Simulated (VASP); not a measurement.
# YSi (Cmcm) in VASP: notebook

The runs below take YSi through single point, with PBEsol.

All numbers are computed with VASP 6.6.1; they aren't measurements. Logs are shortened: lines on timing, memory, paths and dates and some standing lists are left out, and cuts for length are marked.

## (1) The cell of the first run

Symmetry: Cmcm, No. 63, orthorhombic system. Conventional cell: a = 4.276 Å, b = 10.559 Å, c = 3.845 Å, α = 90.00°, β = 90.00°, γ = 90.00°. Y (site symmetry m2m) has 7 Si at 2.95 to 3.13 Å and 8 Y at 3.53 to 3.85 Å within 3.9 Å. Si (site symmetry m2m) has 2 Si at 2.51 Å and 7 Y at 2.95 to 3.13 Å within 3.3 Å.

## (2) Single point, PBEsol (21.70 Å³/atom)

INCAR

```
PREC     = Accurate       # precision mode
ENCUT    = 520            # plane-wave cutoff, eV
EDIFF    = 1E-6           # SCF threshold, eV
ISMEAR   = 0              # smearing method
SIGMA    = 0.1            # smearing width, eV
LREAL    = F              # projectors in reciprocal space
LASPH    = T              # aspherical terms in the spheres
NELM     = 60             # most SCF steps
ALGO     = Normal         # electronic algorithm
ISIF     = 2              # what is computed and relaxed
LWAVE    = F              # write WAVECAR
LCHARG   = F              # write CHGCAR
GGA      = PS             # functional
NBANDS   = 23             # bands
```

KPOINTS

```
regular mesh
0
Gamma
  10 10 12
```

POSCAR

```
YSi
1.0
    2.1379663707     -5.2794801130      0.0000000000
    2.1379663707      5.2794801130      0.0000000000
    0.0000000000      0.0000000000      3.8451075218
Y Si
2 2
Direct
    0.1399192721      0.8600807279      0.2500000000
    0.8600807279      0.1399192721      0.7500000000
    0.4237846369      0.5762153631      0.2500000000
    0.5762153631      0.4237846369      0.7500000000
```

Potentials or basis: VASP PAW PBE potentials, release 64 (Y_sv, Si).

Run with:

```sh
cat potpaw_PBE.64/Y_sv/POTCAR potpaw_PBE.64/Si/POTCAR > POTCAR
mpirun -np 1 vasp_std > vasp.out
```

OUTCAR:

```text
PREC = Accurate
   ENCUT = 520
   EDIFF = 1E-6
   ISMEAR = 0
   LREAL = F
   LASPH = T
   NELM = 60
   ISIF = 2
   GGA = PS

 ion  position               nearest neighbor table
   1  0.140  0.860  0.250-   4 2.95   4 2.95   4 2.95   4 2.95   3 3.00   3 3.13   3 3.13   2 3.53
                             2 3.53   2 3.70   2 3.70   2 3.70   2 3.70
   2  0.860  0.140  0.750-   3 2.95   3 2.95   3 2.95   3 2.95   4 3.00   4 3.13   4 3.13   1 3.53
                             1 3.53   1 3.70   1 3.70   1 3.70   1 3.70
   3  0.424  0.576  0.250-   4 2.51   4 2.51   2 2.95   2 2.95   2 2.95   2 2.95   1 3.00   1 3.13
                             1 3.13
   4  0.576  0.424  0.750-   3 2.51   3 2.51   1 2.95   1 2.95   1 2.95   1 2.95   2 3.00   2 3.13
                             2 3.13

  LATTYP: Found a base centered orthorhombic cell.
 ALAT       =     4.2759327414
 B/A-ratio  =     2.4693934317
 C/A-ratio  =     0.8992441543

  Lattice vectors:

 A1 = (   2.1379663707,  -5.2794801130,   0.0000000000)
 A2 = (   2.1379663707,   5.2794801130,   0.0000000000)
 A3 = (   0.0000000000,   0.0000000000,   3.8451075218)

Analysis of symmetry for initial positions (statically):
=====================================================================
 Subroutine PRICEL returns:
 Original cell was already a primitive cell.

 Routine SETGRP: Setting up the symmetry group for a
 base centered orthorhombic supercell.

 Subroutine GETGRP returns: Found  8 space group operations
 (whereof  4 operations were pure point group operations)
 out of a pool of  8 trial point group operations.

The static configuration has the point symmetry C_2h.
 The point group associated with its full space group is D_2h.

Analysis of symmetry for dynamics (positions and initial velocities):
=====================================================================
 Subroutine PRICEL returns:
 Original cell was already a primitive cell.

 Routine SETGRP: Setting up the symmetry group for a
 base centered orthorhombic supercell.

 Subroutine GETGRP returns: Found  8 space group operations
 (whereof  4 operations were pure point group operations)
 out of a pool of  8 trial point group operations.

The dynamic configuration has the point symmetry C_2h.
 The point group associated with its full space group is D_2h.

 Subroutine INISYM returns: Found  8 space group operations
 (whereof  4 operations are pure point group operations),
 and found     1 'primitive' translations

----------------------------------------------------------------------------------------

[... 98 lines left out ...]
   EDIFFG = 0.1E-04   stopping-criterion for IOM
   NSW    =      0    number of steps for IOM
   IBRION =     -1    ionic relax: 0-MD 1-quasi-New 2-CG
   NFREE  =      0    steps in history (QN), initial steepest desc. (CG)
   ISIF   =      2    stress and relaxation
   ISYM   =      2    0-nonsym 1-usesym 2-fastsym
   POTIM  = 0.5000    time-step for ionic-motion
   TEBEG  =    0.0;   TEEND  =   0.0 temperature during run
   PSTRESS=    0.0 pullay stress
   NELECT =      30.0000    total number of electrons
   NUPDOWN=      -1.0000    fix difference up-down
   EMIN   =  10.00;   EMAX   =-10.00  energy-range for DOS
   EFERMI =   0.00;   METHOD = LEGACY
   ISMEAR =     0;   SIGMA  =   0.10  broadening in eV -4-tet -1-fermi 0-gaus
   EFERMI_NEDOS =   21; number of points for ismear=-14 and -15
   IALGO  =     38    algorithm
   IMIX   =      4    mixing-type and parameters
     AMIX     =   0.40;   BMIX     =  1.00
     AMIX_MAG =   1.60;   BMIX_MAG =  1.00
  volume/ion in A,a.u.               =      21.70       146.44
  Fermi-wavevector in a.u.,A,eV,Ry     =   1.148872  2.171054 17.958432  1.319907
  Thomas-Fermi vector in A             =   2.285545
   LORBIT       =      0    0 simple, 1 ext, 2 COOP (PROOUT), +10 PAW based schemes
   GGA     = PS    functional components
   LHFCALC =     F    Hartree Fock is set to
   AEXX    =    0.0000 exact exchange contribution
   IVDW    =     0    specifies the selected vdW correction
   LEPSILON=     F    determine dielectric tensor
   LRPA    =     F    only Hartree local field effects (RPA)
 non-spin polarized calculation
 Gauss-broadening in eV      SIGMA  =   0.10
  energy-cutoff  :      520.00
  volume of cell :       86.80
 maximum number of plane-waves:      2362
   NGX = 21   NGY = 21   NGZ = 15

 number of electron      29.9999999 magnetization

 Free energy of the ion-electron system (eV)
  ---------------------------------------------------
  ext. energy  EPLUGINS =         0.00000000
  ---------------------------------------------------
  free energy    TOTEN  =       -28.82853838 eV

  energy without entropy =      -28.81647056  energy(sigma->0) =      -28.82250447

 E-fermi :   5.4030     XC(G=0): -10.4350

 val. band max:        5.4022109525   @ k =   0.4000   0.3000   0.0833
 cond. band min:       5.4091465519   @ k =   0.3000   0.1000   0.3333
 fundamental gap:      0.0069355994
 Fermi energy:         5.4030220972

 k-point     1 :       0.0000    0.0000    0.0000
  band No.  band energies     occupation
      1     -36.7229      2.00000
      2     -36.6625      2.00000
      3     -16.9998      2.00000
      4     -16.8102      2.00000
      5     -16.7505      2.00000
      6     -16.7383      2.00000
[... 613 lines left out ...]
     22       9.3113      0.00000
     23       9.7079      0.00000

 [... further k-points ...]

------------------------ aborting loop because EDIFF is reached ----------------------------------------

  FORCE on cell =-STRESS in cart. coord.  units (eV):
  Direction    XX          YY          ZZ          XY          YZ          ZX
  --------------------------------------------------------------------------------------
  -------------------------------------------------------------------------------------
  Total       -1.4500173     -1.4544067     -1.4470309      0.0000000      0.0000000      0.0000000
  in kB      -26.7641373    -26.8451563    -26.7090152      0.0000000      0.0000000      0.0000000
  external PRESSURE =     -26.7727696 kB  Pullay stress =       0.0000000 kB

 VOLUME and BASIS-vectors are now :
 -----------------------------------------------------------------------------
  energy-cutoff  :      520.00
  volume of cell :       86.80
      direct lattice vectors                 reciprocal lattice vectors
     2.137966371 -5.279480113  0.000000000     0.233867102 -0.094706295  0.000000000
     2.137966371  5.279480113  0.000000000     0.233867102  0.094706295  0.000000000
     0.000000000  0.000000000  3.845107522     0.000000000  0.000000000  0.260070751

 POSITION                                       TOTAL-FORCE (eV/Angst)
 -----------------------------------------------------------------------------------
      2.13797      3.80208      0.96128         0.000000      0.000157     -0.000000
      2.13797     -3.80208      2.88383         0.000000     -0.000157     -0.000000
      2.13797      0.80475      0.96128         0.000000     -0.001949      0.000000
      2.13797     -0.80475      2.88383         0.000000      0.001949      0.000000
 -----------------------------------------------------------------------------------
    total drift:                               -0.000000     -0.000000      0.000000

  FREE ENERGIE OF THE ION-ELECTRON SYSTEM (eV)
  ---------------------------------------------------
  free  energy   TOTEN  =       -28.8285383777 eV

  energy  without entropy=      -28.8164705551  energy(sigma->0) =      -28.82250447
```

OSZICAR:

```text
N       E                     dE             d eps       ncg     rms          rms(c)
DAV:   1     0.115698349861E+03    0.11570E+03   -0.14210E+04  9982   0.122E+03
DAV:   2    -0.201916071247E+02   -0.13589E+03   -0.12980E+03 11813   0.270E+02
DAV:   3    -0.298289369856E+02   -0.96373E+01   -0.95048E+01 17726   0.460E+01
DAV:   4    -0.301993776985E+02   -0.37044E+00   -0.36970E+00 12848   0.908E+00
DAV:   5    -0.302096104161E+02   -0.10233E-01   -0.10232E-01 15591   0.135E+00    0.404E+01
DAV:   6    -0.289539214934E+02    0.12557E+01   -0.25647E+00 12120   0.694E+00    0.278E+01
DAV:   7    -0.288867259304E+02    0.67196E-01   -0.19393E+00 15162   0.616E+00    0.545E+00
DAV:   8    -0.288300585542E+02    0.56667E-01   -0.45313E-01 11960   0.302E+00    0.140E+00
DAV:   9    -0.288286602502E+02    0.13983E-02   -0.24616E-02 14324   0.835E-01    0.346E-01
DAV:  10    -0.288285552358E+02    0.10501E-03   -0.14855E-03 13976   0.251E-01    0.694E-02
DAV:  11    -0.288285402272E+02    0.15009E-04   -0.71933E-05 14220   0.459E-02    0.350E-02
DAV:  12    -0.288285382695E+02    0.19577E-05   -0.10112E-05 13757   0.175E-02    0.247E-02
DAV:  13    -0.288285383777E+02   -0.10821E-06   -0.19393E-06 10969   0.718E-03
   1 F= -.28828538E+02 E0= -.28822504E+02  d E =-.120678E-01
```

Run time: 4.4 min. Hardware: 1 thread of AMD EPYC 9R45 (Zen 5), shared host; peak memory 0.49 GiB.

What came out:

```yaml
Free_energy: -28.8285 eV
Pressure: -2.7 GPa
Band_gap_on_the_k_mesh: zero (bands 15 and 16 overlap by 1.64 eV)
```

Caveat: the PAW data sets were made with another functional, which shifts forces and pressure a little.

## (3) Single point, PBEsol (22.33 Å³/atom)

This run uses another cell than the first one, of 22.33 Å³/atom.

INCAR

```
PREC = Accurate
ENCUT = 520
EDIFF = 1E-6
ISMEAR = 0
SIGMA = 0.1
LREAL = F
LASPH = T
NELM = 100
ALGO = Normal
ISIF = 2
LWAVE = F
LCHARG = F
GGA = PS
NBANDS = 23
```

KPOINTS

```
Automatic mesh
0
Gamma
  10 10 12
```

POSCAR

```
YSi
1.0
    2.1580316886     -5.3320063594      0.0000000000
    2.1580316886      5.3320063594      0.0000000000
    0.0000000000      0.0000000000      3.8816884988
Y Si
2 2
Direct
    0.1394832956      0.8605167044      0.2500000000
    0.8605167044      0.1394832956      0.7500000000
    0.4238239978      0.5761760022      0.2500000000
    0.5761760022      0.4238239978      0.7500000000
```

Potentials or basis: VASP PAW PBE potentials, release 64 (Y_sv, Si).

Run with:

```sh
cat potpaw_PBE.64/Y_sv/POTCAR potpaw_PBE.64/Si/POTCAR > POTCAR
mpirun -np 1 vasp_std > vasp.out
```

Wall time 5.7 min (1 thread of AMD EPYC 9R45 (Zen 5), shared host); peak memory 0.53 GiB.

It converged, with:

```
Free energy            : -28.7681 eV
Pressure               : -5.0 GPa
Band gap on the k mesh : zero (bands 15 and 16 overlap by 1.60 eV)
```

Levels at points of the mesh, in eV from the Fermi level:
| k point | band 12 | band 13 | band 14 | band 15 | band 16 | band 17 | band 18 | band 19 |
| --- | --- | --- | --- | --- | --- | --- | --- | --- |
| (0.00, 0.00, 0.00) | -2.27 | -1.62 | -1.20 | 0.20 | 0.72 | 1.69 | 2.50 | 2.54 |
| (0.50, 0.00, 0.00) | -2.80 | -2.28 | -1.68 | 0.40 | 0.86 | 1.25 | 2.17 | 2.37 |
| (0.50, 0.50, 0.00) | -1.90 | -1.81 | -1.04 | -0.71 | 1.38 | 1.73 | 1.97 | 2.12 |
| (0.00, 0.00, 0.50) | -2.91 | -2.03 | -2.03 | -0.97 | -0.97 | 2.82 | 2.82 | 3.48 |
| (0.50, 0.00, 0.50) | -3.06 | -2.20 | -2.20 | -0.40 | -0.40 | 3.01 | 3.01 | 3.44 |
| (0.50, 0.50, 0.50) | -3.82 | -1.61 | -1.61 | -0.04 | -0.04 | 1.58 | 1.58 | 2.06 |

Caveat: the cell stands under tension; the PAW data sets were made with another functional, which shifts forces and pressure a little.

## (4) Single point, PBEsol (23.18 Å³/atom)

This run uses another cell than the first one, of 23.18 Å³/atom.

INCAR

```
SYSTEM = YSi
ALGO = Normal
EDIFF = 1E-6
ENCUT = 520
GGA = PS
ISIF = 2
ISMEAR = 0
LASPH = .TRUE.
LCHARG = .FALSE.
LREAL = .FALSE.
LWAVE = .FALSE.
NBANDS = 23
NELM = 60
PREC = Accurate
SIGMA = 0.1
```

KPOINTS

```
k-points
0
G
  10 10 12
  0 0 0
```

POSCAR

```
YSi
1.0
    2.1835977281     -5.4021490860      0.0000000000
    2.1835977281      5.4021490860      0.0000000000
    0.0000000000      0.0000000000      3.9293143813
Y Si
2 2
Direct
    0.1388358437      0.8611641563      0.2500000000
    0.8611641563      0.1388358437      0.7500000000
    0.4238859909      0.5761140091      0.2500000000
    0.5761140091      0.4238859909      0.7500000000
```

Run with:

```sh
cat potpaw_PBE.64/Y_sv/POTCAR potpaw_PBE.64/Si/POTCAR > POTCAR
mpirun -np 1 vasp_std > vasp.out
```

It took 5.9 min on 1 thread of AMD EPYC 9R45 (Zen 5), shared host; peak memory 0.54 GiB.

The run converged. Its results:

* Free energy: -28.6366 eV
* Pressure: -7.5 GPa
* Band gap on the k mesh: zero (bands 15 and 16 overlap by 1.59 eV)

Forces in eV/Å, atoms in the order of the input:
```
Y    0.000  0.000  0.000
Y    0.000  0.000  0.000
Si   0.000 -0.003  0.000
Si   0.000  0.003  0.000
```

Levels at points of the mesh, in eV from the Fermi level:
| k point | band 12 | band 13 | band 14 | band 15 | band 16 | band 17 | band 18 | band 19 |
| --- | --- | --- | --- | --- | --- | --- | --- | --- |
| (0.00, 0.00, 0.00) | -2.24 | -1.63 | -1.14 | 0.16 | 0.66 | 1.63 | 2.41 | 2.46 |
| (0.50, 0.00, 0.00) | -2.77 | -2.25 | -1.66 | 0.38 | 0.85 | 1.16 | 2.07 | 2.25 |
| (0.50, 0.50, 0.00) | -1.85 | -1.81 | -1.00 | -0.73 | 1.33 | 1.69 | 1.88 | 1.97 |
| (0.00, 0.00, 0.50) | -2.88 | -1.98 | -1.98 | -0.97 | -0.97 | 2.64 | 2.64 | 3.36 |
| (0.50, 0.00, 0.50) | -3.02 | -2.21 | -2.21 | -0.40 | -0.40 | 2.89 | 2.89 | 3.27 |
| (0.50, 0.50, 0.50) | -3.79 | -1.59 | -1.59 | -0.04 | -0.04 | 1.56 | 1.56 | 2.01 |

Caveat: the cell stands under tension; the PAW data sets were made with another functional, which shifts forces and pressure a little.

## (5) Overview

```csv
cell,gap on the mesh (eV),pressure (GPa)
"a = 5.696, b = 5.696, c = 3.845 Å, angles 90.0, 90.0, 135.9°, 4 atoms, atomic positions A",none,-2.7
"a = 5.752, b = 5.752, c = 3.882 Å, angles 90.0, 90.0, 135.9°, 4 atoms, atomic positions B",none,-5.0
"a = 5.827, b = 5.827, c = 3.929 Å, angles 90.0, 90.0, 136.0°, 4 atoms, atomic positions C",none,-7.5
```

Alike in all rows: task single point; level PBEsol; potentials or basis VASP PAW PBE potentials, release 64 (Y_sv, Si); no spin polarisation; k mesh 10 × 10 × 12; cutoff (eV) 520; smearing gaussian 0.1 eV.

Caveats: the PAW data sets were made with another functional, which shifts forces and pressure a little; the cell stands under tension (at least some runs).

Absolute energies hang on the potentials; compare differences alone.
